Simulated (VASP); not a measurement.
# MoPbO3 (Pm-3m) in VASP: notebook

Aim: see how the results for MoPbO3 move with the level of theory and the settings. Levels: LDA, BLYP, PBEsol. Tasks: single point.

Program: VASP 6.6.1. These are calculated values, not measurements. Logs are shortened: lines on timing, memory, paths and dates and some standing lists are left out, and cuts for length are marked.

## (1) The cell of the first run

The structure is cubic, space group Pm-3m (No. 221). The conventional cell has a = 4.108 Å, b = 4.108 Å, c = 4.108 Å, α = 90.00°, β = 90.00°, γ = 90.00°. Mo (site symmetry m-3m) has 6 O at 2.05 Å within 2.7 Å. Pb (site symmetry m-3m) has 12 O at 2.90 Å and 8 Mo at 3.56 Å within 3.8 Å. O (site symmetry 4/mmm) has 2 Mo at 2.05 Å within 2.7 Å.

## (2) Single point, LDA

File INCAR:

```
PREC     = Accurate       # precision mode
ENCUT    = 520            # plane-wave cutoff, eV
EDIFF    = 1E-7           # SCF threshold, eV
ISMEAR   = 1              # smearing method
SIGMA    = 0.1            # smearing width, eV
LREAL    = False          # projectors in reciprocal space
LASPH    = True           # aspherical terms in the spheres
NELM     = 60             # most SCF steps
ALGO     = Normal         # electronic algorithm
ISIF     = 2              # what is computed and relaxed
LWAVE    = False          # write WAVECAR
LCHARG   = False          # write CHGCAR
GGA      = CA             # functional
NBANDS   = 31             # bands
```

File KPOINTS:

```
Automatic mesh
0
Gamma
  5 5 5
  0.5 0.5 0.5
```

File POSCAR:

```
MoPbO3
1.0
    4.1075460000      0.0000000000      0.0000000000
    0.0000000000      4.1075460000      0.0000000000
    0.0000000000      0.0000000000      4.1075460000
Mo Pb O
1 1 3
Direct
    0.5000000000      0.5000000000      0.5000000000
    0.0000000000      0.0000000000      0.0000000000
    0.5000000000      0.5000000000      0.0000000000
    0.5000000000      0.0000000000      0.5000000000
    0.0000000000      0.5000000000      0.5000000000
```

Potentials or basis: VASP PAW LDA potentials, release 64 (Mo_sv, Pb_d, O).

The run is started by

```bash
> cat potpaw_LDA.64/Mo_sv/POTCAR potpaw_LDA.64/Pb_d/POTCAR potpaw_LDA.64/O/POTCAR > POTCAR
> mpirun -np 1 vasp_std > vasp.out
```

OUTCAR:

```text
PREC = Accurate
   ENCUT = 520
   EDIFF = 1E-7
   ISMEAR = 1
   LREAL = False
   LASPH = True
   NELM = 60
   ISIF = 2
   GGA = CA

 ion  position               nearest neighbor table
   1  0.500  0.500  0.500-   3 2.05   4 2.05   5 2.05   3 2.05   4 2.05   5 2.05   2 3.56   2 3.56
                             2 3.56   2 3.56   2 3.56   2 3.56   2 3.56   2 3.56
   2  0.000  0.000  0.000-   3 2.90   4 2.90   5 2.90   4 2.90   5 2.90   3 2.90   5 2.90   5 2.90
                             3 2.90   4 2.90   4 2.90   3 2.90   1 3.56   1 3.56   1 3.56   1 3.56
   3  0.500  0.500  0.000-   1 2.05   1 2.05   2 2.90   2 2.90   2 2.90   2 2.90
   4  0.500  0.000  0.500-   1 2.05   1 2.05   2 2.90   2 2.90   2 2.90   2 2.90
   5  0.000  0.500  0.500-   1 2.05   1 2.05   2 2.90   2 2.90   2 2.90   2 2.90

  LATTYP: Found a simple cubic cell.
 ALAT       =     4.1075460000

  Lattice vectors:

 A1 = (   4.1075460000,   0.0000000000,   0.0000000000)
 A2 = (   0.0000000000,   4.1075460000,   0.0000000000)
 A3 = (   0.0000000000,   0.0000000000,   4.1075460000)

Analysis of symmetry for initial positions (statically):
=====================================================================
 Subroutine PRICEL returns:
 Original cell was already a primitive cell.

 Routine SETGRP: Setting up the symmetry group for a
 simple cubic supercell.

 Subroutine GETGRP returns: Found 48 space group operations
 (whereof 48 operations were pure point group operations)
 out of a pool of 48 trial point group operations.

The static configuration has the point symmetry O_h .

Analysis of symmetry for dynamics (positions and initial velocities):
=====================================================================
 Subroutine PRICEL returns:
 Original cell was already a primitive cell.

 Routine SETGRP: Setting up the symmetry group for a
 simple cubic supercell.

 Subroutine GETGRP returns: Found 48 space group operations
 (whereof 48 operations were pure point group operations)
 out of a pool of 48 trial point group operations.

The dynamic configuration has the point symmetry O_h .

 Subroutine INISYM returns: Found 48 space group operations
 (whereof 48 operations are pure point group operations),
 and found     1 'primitive' translations

----------------------------------------------------------------------------------------

                                     Primitive cell

[... 81 lines left out ...]
   EDIFF  = 0.1E-06   stopping-criterion for ELM
   LREAL  =      F    real-space projection
   EDIFFG = 0.1E-05   stopping-criterion for IOM
   NSW    =      0    number of steps for IOM
   IBRION =     -1    ionic relax: 0-MD 1-quasi-New 2-CG
   NFREE  =      0    steps in history (QN), initial steepest desc. (CG)
   ISIF   =      2    stress and relaxation
   ISYM   =      2    0-nonsym 1-usesym 2-fastsym
   POTIM  = 0.5000    time-step for ionic-motion
   TEBEG  =    0.0;   TEEND  =   0.0 temperature during run
   PSTRESS=    0.0 pullay stress
   NELECT =      46.0000    total number of electrons
   NUPDOWN=      -1.0000    fix difference up-down
   EMIN   =  10.00;   EMAX   =-10.00  energy-range for DOS
   EFERMI =   0.00;   METHOD = LEGACY
   ISMEAR =     1;   SIGMA  =   0.10  broadening in eV -4-tet -1-fermi 0-gaus
   EFERMI_NEDOS =   21; number of points for ismear=-14 and -15
   IALGO  =     38    algorithm
   IMIX   =      4    mixing-type and parameters
     AMIX     =   0.40;   BMIX     =  1.00
     AMIX_MAG =   1.60;   BMIX_MAG =  1.00
  volume/ion in A,a.u.               =      13.86        93.53
  Fermi-wavevector in a.u.,A,eV,Ry     =   1.428055  2.698633 27.746929  2.039342
  Thomas-Fermi vector in A             =   2.548158
   LORBIT       =      0    0 simple, 1 ext, 2 COOP (PROOUT), +10 PAW based schemes
   GGA     = CA    functional components
   LHFCALC =     F    Hartree Fock is set to
   AEXX    =    0.0000 exact exchange contribution
   IVDW    =     0    specifies the selected vdW correction
   LEPSILON=     F    determine dielectric tensor
   LRPA    =     F    only Hartree local field effects (RPA)
 non-spin polarized calculation
 Methfessel and Paxton  Order N= 1 SIGMA  =   0.10
  energy-cutoff  :      520.00
  volume of cell :       69.30
 maximum number of plane-waves:      1878
 NGX is ok and might be reduce to    32
   NGX = 15   NGY = 15   NGZ = 15

 number of electron      46.0000020 magnetization

 Free energy of the ion-electron system (eV)
  ---------------------------------------------------
  ext. energy  EPLUGINS =         0.00000000
  ---------------------------------------------------
  free energy    TOTEN  =       -41.11355953 eV

  energy without entropy =      -41.11169874  energy(sigma->0) =      -41.11293927

 E-fermi :   7.8230     XC(G=0): -11.7245

 val. band max:        7.7410151468   @ k =   0.5000   0.3000   0.1000
 cond. band min:       7.8672510581   @ k =   0.3000   0.1000   0.1000
 fundamental gap:      0.1262359113
 Fermi energy:         7.8230095564

 k-point     1 :       0.1000    0.1000    0.1000
  band No.  band energies     occupation
      1     -54.5700      2.00000
      2     -28.8424      2.00000
      3     -28.8422      2.00000
      4     -28.8422      2.00000
      5     -11.8058      2.00000
      6     -11.1449      2.00000
[... 329 lines left out ...]
     30      14.0767      0.00000
     31      15.5349      0.00000

------------------------ aborting loop because EDIFF is reached ----------------------------------------

  FORCE on cell =-STRESS in cart. coord.  units (eV):
  Direction    XX          YY          ZZ          XY          YZ          ZX
  --------------------------------------------------------------------------------------
  -------------------------------------------------------------------------------------
  Total       -8.6072208     -8.6072208     -8.6072208     -0.0000000     -0.0000000     -0.0000000
  in kB     -198.9876950   -198.9876950   -198.9876950     -0.0000000     -0.0000000     -0.0000000
  external PRESSURE =    -198.9876950 kB  Pullay stress =       0.0000000 kB

 VOLUME and BASIS-vectors are now :
 -----------------------------------------------------------------------------
  energy-cutoff  :      520.00
  volume of cell :       69.30
      direct lattice vectors                 reciprocal lattice vectors
     4.107546000  0.000000000  0.000000000     0.243454364  0.000000000  0.000000000
     0.000000000  4.107546000  0.000000000     0.000000000  0.243454364  0.000000000
     0.000000000  0.000000000  4.107546000     0.000000000  0.000000000  0.243454364

 POSITION                                       TOTAL-FORCE (eV/Angst)
 -----------------------------------------------------------------------------------
      2.05377      2.05377      2.05377         0.000000      0.000000      0.000000
      0.00000      0.00000      0.00000         0.000000      0.000000      0.000000
      2.05377      2.05377      0.00000         0.000000      0.000000      0.000000
      2.05377      0.00000      2.05377         0.000000      0.000000      0.000000
      0.00000      2.05377      2.05377         0.000000      0.000000      0.000000
 -----------------------------------------------------------------------------------
    total drift:                                0.000000     -0.000000     -0.000000

  FREE ENERGIE OF THE ION-ELECTRON SYSTEM (eV)
  ---------------------------------------------------
  free  energy   TOTEN  =       -41.1135595301 eV

  energy  without entropy=      -41.1116987404  energy(sigma->0) =      -41.11293927
```

stdout:

```text
POSCAR found type information on POSCAR MoPbO
 POSCAR found :  3 types and       5 ions
 scaLAPACK will be used
 LDA part: xc-table for (Slater(with rela. corr.)+CA(PZ))
 , standard interpolation
 POSCAR, INCAR and KPOINTS ok, starting setup
 FFT: planning ... GRIDC
 FFT: planning ... GRID_SOFT
 FFT: planning ... GRID
 WAVECAR not read
 entering main loop
```

It took 27 s on 1 thread of AMD EPYC 7R13, shared host; peak memory 0.13 GiB.

What came out:

```yaml
Free_energy: -41.1136 eV
Pressure: -19.9 GPa
Band_gap_on_the_k_mesh: zero (bands 23 and 24 overlap by 2.22 eV)
```

Caveat: the cell stands under tension; spin-orbit coupling is left out, which moves the levels of the heavy elements.

## (3) Single point, BLYP

File INCAR:

```
AGGAC = 1.0
AGGAX = 1.0
ALDAC = 0.0
ALDAX = 1.0
ALGO = Normal
EDIFF = 1E-7
ENCUT = 520
GGA = B5
ISIF = 2
ISMEAR = 1
LASPH = True
LCHARG = False
LREAL = False
LWAVE = False
NBANDS = 31
NELM = 80
PREC = Accurate
SIGMA = 0.1
```

KPOINTS is that of step 2.

POSCAR is that of step 2.

Potentials or basis: VASP PAW PBE potentials, release 64 (Mo_sv, Pb_d, O).

The run is started by

```bash
> cat potpaw_PBE.64/Mo_sv/POTCAR potpaw_PBE.64/Pb_d/POTCAR potpaw_PBE.64/O/POTCAR > POTCAR
> mpirun -np 1 vasp_std > vasp.out
```

OUTCAR:

```text
EDIFF = 1E-7
   ENCUT = 520
   GGA = B5
   ISIF = 2
   ISMEAR = 1
   LASPH = True
   LREAL = False
   NELM = 80
   PREC = Accurate

 ion  position               nearest neighbor table
   1  0.500  0.500  0.500-   3 2.05   4 2.05   5 2.05   3 2.05   4 2.05   5 2.05   2 3.56   2 3.56
                             2 3.56   2 3.56   2 3.56   2 3.56   2 3.56   2 3.56
   2  0.000  0.000  0.000-   3 2.90   4 2.90   5 2.90   4 2.90   5 2.90   3 2.90   5 2.90   5 2.90
                             3 2.90   4 2.90   4 2.90   3 2.90   1 3.56   1 3.56   1 3.56   1 3.56
   3  0.500  0.500  0.000-   1 2.05   1 2.05   2 2.90   2 2.90   2 2.90   2 2.90
   4  0.500  0.000  0.500-   1 2.05   1 2.05   2 2.90   2 2.90   2 2.90   2 2.90
   5  0.000  0.500  0.500-   1 2.05   1 2.05   2 2.90   2 2.90   2 2.90   2 2.90

  LATTYP: Found a simple cubic cell.
 ALAT       =     4.1075460000

  Lattice vectors:

 A1 = (   4.1075460000,   0.0000000000,   0.0000000000)
 A2 = (   0.0000000000,   4.1075460000,   0.0000000000)
 A3 = (   0.0000000000,   0.0000000000,   4.1075460000)

Analysis of symmetry for initial positions (statically):
=====================================================================
[... 167 lines left out ...]
 cond. band min:       8.5905289792   @ k =   0.3000   0.1000   0.1000
 fundamental gap:      0.0586068017
 Fermi energy:         8.5538075081

 k-point     1 :       0.1000    0.1000    0.1000
  band No.  band energies     occupation
      1     -54.0390      2.00000
      2     -28.2245      2.00000
      3     -28.2244      2.00000
      4     -28.2244      2.00000
      5     -11.2899      2.00000
      6     -10.6739      2.00000
[... 329 lines left out ...]
     30      14.7913      0.00000
     31      16.6480      0.00000

------------------------ aborting loop because EDIFF is reached ----------------------------------------

  FORCE on cell =-STRESS in cart. coord.  units (eV):
  Direction    XX          YY          ZZ          XY          YZ          ZX
  --------------------------------------------------------------------------------------
  -------------------------------------------------------------------------------------
  Total       -1.5018620     -1.5018620     -1.5018620     -0.0000000     -0.0000000     -0.0000000
  in kB      -34.7210858    -34.7210858    -34.7210858     -0.0000000     -0.0000000     -0.0000000
  external PRESSURE =     -34.7210858 kB  Pullay stress =       0.0000000 kB

 VOLUME and BASIS-vectors are now :
 -----------------------------------------------------------------------------
  energy-cutoff  :      520.00
  volume of cell :       69.30
      direct lattice vectors                 reciprocal lattice vectors
     4.107546000  0.000000000  0.000000000     0.243454364  0.000000000  0.000000000
     0.000000000  4.107546000  0.000000000     0.000000000  0.243454364  0.000000000
     0.000000000  0.000000000  4.107546000     0.000000000  0.000000000  0.243454364

 POSITION                                       TOTAL-FORCE (eV/Angst)
 -----------------------------------------------------------------------------------
      2.05377      2.05377      2.05377         0.000000      0.000000      0.000000
      0.00000      0.00000      0.00000         0.000000      0.000000      0.000000
      2.05377      2.05377      0.00000         0.000000      0.000000      0.000000
      2.05377      0.00000      2.05377         0.000000      0.000000      0.000000
      0.00000      2.05377      2.05377         0.000000      0.000000      0.000000
 -----------------------------------------------------------------------------------
    total drift:                                0.000000     -0.000000     -0.000000

  FREE ENERGIE OF THE ION-ELECTRON SYSTEM (eV)
  ---------------------------------------------------
  free  energy   TOTEN  =       -34.6896337583 eV

  energy  without entropy=      -34.6818712398  energy(sigma->0) =      -34.68704625
```

It took 67 s on 1 thread of AMD EPYC 7R13, shared host; peak memory 0.16 GiB.

What came out:

| Quantity | Value |
| --- | --- |
| Free energy | -34.6896 eV |
| Pressure | -3.5 GPa |
| Band gap on the k mesh | zero (bands 23 and 24 overlap by 2.15 eV) |

Caveat: the cell stands under tension; the PAW data sets were made with another functional, which shifts forces and pressure a little; spin-orbit coupling is left out, which moves the levels of the heavy elements.

(Continued in part 2 of 2.)
